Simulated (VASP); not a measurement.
# Mg3Fe (Pmm2) in VASP: notebook, part 2 of 2

VASP 6.6.1.

## (3) Single point, r2SCAN

INCAR reads:

```
PREC = Accurate ; ENCUT = 520
EDIFF = 1E-7 ; ISMEAR = -1
SIGMA = 0.05 ; LREAL = False
LASPH = True ; NELM = 120
ALGO = Normal ; ISIF = 2
LWAVE = False ; LCHARG = True
METAGGA = R2SCAN ; LMIXTAU = True
LELF = True ; LVHAR = True
```

KPOINTS reads:

```
Automatic mesh
0
Gamma
  7 5 2
```

POSCAR reads:

```
Mg3Fe
1.0
    2.9333910000      0.0000000000      0.0000000000
    0.0000000000      4.6695680000      0.0000000000
    0.0000000000      0.0000000000     10.2976440000
Fe Mg
2 6
Direct
    0.0000000000      0.0000000000      0.0794065000
    0.0000000000      0.0000000000      0.5794065000
    0.0000000000      0.5000000000      0.4289205000
    0.0000000000      0.5000000000      0.9289205000
    0.5000000000      0.5000000000      0.1600870000
    0.5000000000      0.5000000000      0.6600870000
    0.5000000000      0.0000000000      0.3315865000
    0.5000000000      0.0000000000      0.8315865000
```

Potentials or basis: VASP PAW PBE potentials, release 64 (Fe, Mg).

Started as:

```bash
$ cat potpaw_PBE.64/Fe/POTCAR potpaw_PBE.64/Mg/POTCAR > POTCAR
$ mpirun -np 1 vasp_std > vasp.out
```

OUTCAR:

```text
PREC = Accurate
   ENCUT = 520
   EDIFF = 1E-7
   ISMEAR = -1
   LREAL = False
   LASPH = True
   NELM = 120
   ISIF = 2
   METAGGA = R2SCAN

 ion  position               nearest neighbor table
   1  0.000  0.000  0.079-   4 2.80   4 2.80   5 2.88   5 2.88   5 2.88   5 2.88   8 2.94   8 2.94
                             7 2.98   7 2.98
   2  0.000  0.000  0.579-   3 2.80   3 2.80   6 2.88   6 2.88   6 2.88   6 2.88   7 2.94   7 2.94
                             8 2.98   8 2.98
   3  0.000  0.500  0.429-   6 2.80   6 2.80   2 2.80   2 2.80   7 2.93   7 2.93   7 2.93   7 2.93
                             5 3.13   5 3.13
   4  0.000  0.500  0.929-   5 2.80   5 2.80   1 2.80   1 2.80   8 2.93   8 2.93   8 2.93   8 2.93
                             6 3.13   6 3.13
   5  0.500  0.500  0.160-   4 2.80   4 2.80   1 2.88   1 2.88   1 2.88   1 2.88   7 2.93   7 2.93
                             3 3.13   3 3.13
   6  0.500  0.500  0.660-   3 2.80   3 2.80   2 2.88   2 2.88   2 2.88   2 2.88   8 2.93   8 2.93
                             4 3.13   4 3.13
   7  0.500  0.000  0.332-   5 2.93   5 2.93   3 2.93   3 2.93   3 2.93   3 2.93   2 2.94   2 2.94
                             1 2.98   1 2.98
   8  0.500  0.000  0.832-   6 2.93   6 2.93   4 2.93   4 2.93   4 2.93   4 2.93   1 2.94   1 2.94
                             2 2.98   2 2.98
[... 8 lines left out ...]
 A1 = (   2.9333910000,   0.0000000000,   0.0000000000)
 A2 = (   0.0000000000,   4.6695680000,   0.0000000000)
 A3 = (   0.0000000000,   0.0000000000,  10.2976440000)

Analysis of symmetry for initial positions (statically):
=====================================================================
 Subroutine PRICEL returns following result:

  LATTYP: Found a simple orthorhombic cell.
 ALAT       =     2.9333910000
 B/A-ratio  =     1.5918668872
 C/A-ratio  =     1.7552457207

  Lattice vectors:

 A1 = (   2.9333910000,   0.0000000000,   0.0000000000)
 A2 = (   0.0000000000,   4.6695680000,   0.0000000000)
 A3 = (   0.0000000000,   0.0000000000,   5.1488220000)

   2 primitive cells build up your supercell.

 Routine SETGRP: Setting up the symmetry group for a
 simple orthorhombic supercell.

 Subroutine GETGRP returns: Found  4 space group operations
 (whereof  4 operations were pure point group operations)
 out of a pool of  8 trial point group operations.

The static configuration has the point symmetry C_2v.

Analysis of symmetry for dynamics (positions and initial velocities):
=====================================================================
 Subroutine PRICEL returns following result:

  LATTYP: Found a simple orthorhombic cell.
 ALAT       =     2.9333910000
 B/A-ratio  =     1.5918668872
 C/A-ratio  =     1.7552457207

  Lattice vectors:

 A1 = (   2.9333910000,   0.0000000000,   0.0000000000)
 A2 = (   0.0000000000,   4.6695680000,   0.0000000000)
 A3 = (   0.0000000000,   0.0000000000,   5.1488220000)

   2 primitive cells build up your supercell.

 Routine SETGRP: Setting up the symmetry group for a
 simple orthorhombic supercell.

 Subroutine GETGRP returns: Found  4 space group operations
 (whereof  4 operations were pure point group operations)
 out of a pool of  8 trial point group operations.

The dynamic configuration has the point symmetry C_2v.

[... 61 lines left out ...]
  0.285714  0.000000  0.000000      2.000000
  0.428571  0.000000  0.000000      2.000000
  0.000000  0.200000  0.000000      2.000000
  0.142857  0.200000  0.000000      4.000000
[... 16 lines left out ...]
  0.285714  0.400000  0.500000      4.000000
  0.428571  0.400000  0.500000      4.000000
   k-points           NKPTS =     24   k-points in BZ     NKDIM =     24   number of bands    NBANDS=     19
   number of dos      NEDOS =    301   number of ions     NIONS =      8
   total plane-waves  NPLWV =  69120
   dimension x,y,z NGX =    24 NGY =   36 NGZ =   80
   dimension x,y,z NGXF=    48 NGYF=   72 NGZF=  160
   ions per type =               2   6
   NGX,Y,Z   is equivalent  to a cutoff of  13.60, 12.82, 12.92 a.u.
   NGXF,Y,Z  is equivalent  to a cutoff of  27.20, 25.63, 25.83 a.u.
 SYSTEM =  unknown system
   PREC   = accura    normal or accurate (medium, high low for compatibility)
   ISTART =      0    job   : 0-new  1-cont  2-samecut
   ICHARG =      2    charge: 1-file 2-atom 10-const
   ISPIN  =      1    spin polarized calculation?
   LNONCOLLINEAR =      F non collinear calculations
   LSORBIT =      F    spin-orbit coupling
   LASPH  =      T    aspherical Exc in radial PAW
   ENCUT  =  520.0 eV  38.22 Ry    6.18 a.u.   5.45  8.68 19.15*2*pi/ulx,y,z
   NELM   =    120;   NELMIN=  2; NELMDL= -5     # of ELM steps
   EDIFF  = 0.1E-06   stopping-criterion for ELM
   LREAL  =      F    real-space projection
   EDIFFG = 0.1E-05   stopping-criterion for IOM
   NSW    =      0    number of steps for IOM
   IBRION =     -1    ionic relax: 0-MD 1-quasi-New 2-CG
   NFREE  =      0    steps in history (QN), initial steepest desc. (CG)
   ISIF   =      2    stress and relaxation
   ISYM   =      2    0-nonsym 1-usesym 2-fastsym
   POTIM  = 0.5000    time-step for ionic-motion
   TEBEG  =    0.0;   TEEND  =   0.0 temperature during run
   PSTRESS=    0.0 pullay stress
   NELECT =      28.0000    total number of electrons
   NUPDOWN=      -1.0000    fix difference up-down
   EMIN   =  10.00;   EMAX   =-10.00  energy-range for DOS
   EFERMI =   0.00;   METHOD = LEGACY
   ISMEAR =    -1;   SIGMA  =   0.05  broadening in eV -4-tet -1-fermi 0-gaus
   EFERMI_NEDOS =   21; number of points for ismear=-14 and -15
   IALGO  =     38    algorithm
   IMIX   =      4    mixing-type and parameters
     AMIX     =   0.40;   BMIX     =  1.00
     AMIX_MAG =   1.60;   BMIX_MAG =  1.00
  volume/ion in A,a.u.               =      17.63       118.98
  Fermi-wavevector in a.u.,A,eV,Ry     =   0.954991  1.804672 12.408623  0.912008
  Thomas-Fermi vector in A             =   2.083788
   LORBIT       =      0    0 simple, 1 ext, 2 COOP (PROOUT), +10 PAW based schemes
   METAGGA = R2SCAN    functional components
   LHFCALC =     F    Hartree Fock is set to
   AEXX    =    0.0000 exact exchange contribution
   IVDW    =     0    specifies the selected vdW correction
   LEPSILON=     F    determine dielectric tensor
   LRPA    =     F    only Hartree local field effects (RPA)
 non-spin polarized calculation
  energy-cutoff  :      520.00
  volume of cell :      141.05
 maximum number of plane-waves:      3832
 NGX is ok and might be reduce to    24
   NGX = 11   NGY = 17   NGZ = 39

 number of electron      27.9999996 magnetization

 Free energy of the ion-electron system (eV)
  ---------------------------------------------------
  ext. energy  EPLUGINS =         0.00000000
  ---------------------------------------------------
  free energy    TOTEN  =       -49.03928415 eV

  energy without entropy =      -48.95727854  energy(sigma->0) =      -48.99828135

 E-fermi :   3.3458     XC(G=0): -10.3682

 val. band max:        3.3272709251   @ k =   0.1429   0.4000   0.0000
 cond. band min:       3.3463639406   @ k =   0.1429   0.4000   0.0000
 fundamental gap:      0.0190930154
 Fermi energy:         3.3458147652

 k-point     1 :       0.0000    0.0000    0.0000
  band No.  band energies     occupation
      1      -4.4536      2.00000
      2      -3.0623      2.00000
      3      -2.8272      2.00000
      4       0.6135      2.00000
      5       1.5222      2.00000
      6       1.6354      2.00000
[... 505 lines left out ...]
      6       1.8470      2.00000
[... 11 lines left out ...]
     18       3.9853      0.00001
     19       5.6103      0.00000

------------------------ aborting loop because EDIFF is reached ----------------------------------------

  FORCE on cell =-STRESS in cart. coord.  units (eV):
  Direction    XX          YY          ZZ          XY          YZ          ZX
  --------------------------------------------------------------------------------------
  -------------------------------------------------------------------------------------
  Total       -2.8248962     -1.2146945     -0.6270241      0.0000000      0.0000000      0.0000000
  in kB      -32.0869584    -13.7972680     -7.1221358      0.0000000      0.0000000      0.0000000
  external PRESSURE =     -17.6687874 kB  Pullay stress =       0.0000000 kB

 VOLUME and BASIS-vectors are now :
 -----------------------------------------------------------------------------
  energy-cutoff  :      520.00
  volume of cell :      141.05
      direct lattice vectors                 reciprocal lattice vectors
     2.933391000  0.000000000  0.000000000     0.340902389  0.000000000  0.000000000
     0.000000000  4.669568000  0.000000000     0.000000000  0.214152573  0.000000000
     0.000000000  0.000000000 10.297644000     0.000000000  0.000000000  0.097109591

 POSITION                                       TOTAL-FORCE (eV/Angst)
 -----------------------------------------------------------------------------------
      0.00000      0.00000      0.81770         0.000000      0.000000     -0.098352
      0.00000      0.00000      5.96652         0.000000     -0.000000     -0.098352
      0.00000      2.33478      4.41687        -0.000000     -0.000000      0.087622
      0.00000      2.33478      9.56569        -0.000000     -0.000000      0.087622
      1.46670      2.33478      1.64852         0.000000      0.000000      0.063964
      1.46670      2.33478      6.79734        -0.000000     -0.000000      0.063964
      1.46670      0.00000      3.41456        -0.000000     -0.000000     -0.053234
      1.46670      0.00000      8.56338        -0.000000     -0.000000     -0.053234
 -----------------------------------------------------------------------------------
    total drift:                                0.000000      0.000000     -0.003583

  FREE ENERGIE OF THE ION-ELECTRON SYSTEM (eV)
  ---------------------------------------------------
  free  energy   TOTEN  =       -49.0392841538 eV

  energy  without entropy=      -48.9572785440  energy(sigma->0) =      -48.99828135
```

It took 4.1 min on 1 thread of AMD EPYC 9R45 (Zen 5), shared host; peak memory 0.27 GiB.

What came out:

* Free energy: -49.0393 eV
* Pressure: -1.8 GPa
* Largest force: 0.098 eV/Å
* Band gap on the k mesh: none (metal or under the smearing width)

Forces in eV/Å, atoms in the order of the input:
```
Fe   0.000  0.000 -0.098
Fe   0.000  0.000 -0.098
Mg   0.000  0.000  0.088
Mg   0.000  0.000  0.088
Mg   0.000  0.000  0.064
Mg   0.000  0.000  0.064
Mg   0.000  0.000 -0.053
Mg   0.000  0.000 -0.053
```

Caveat: the PAW data sets were made with another functional, which shifts forces and pressure a little.
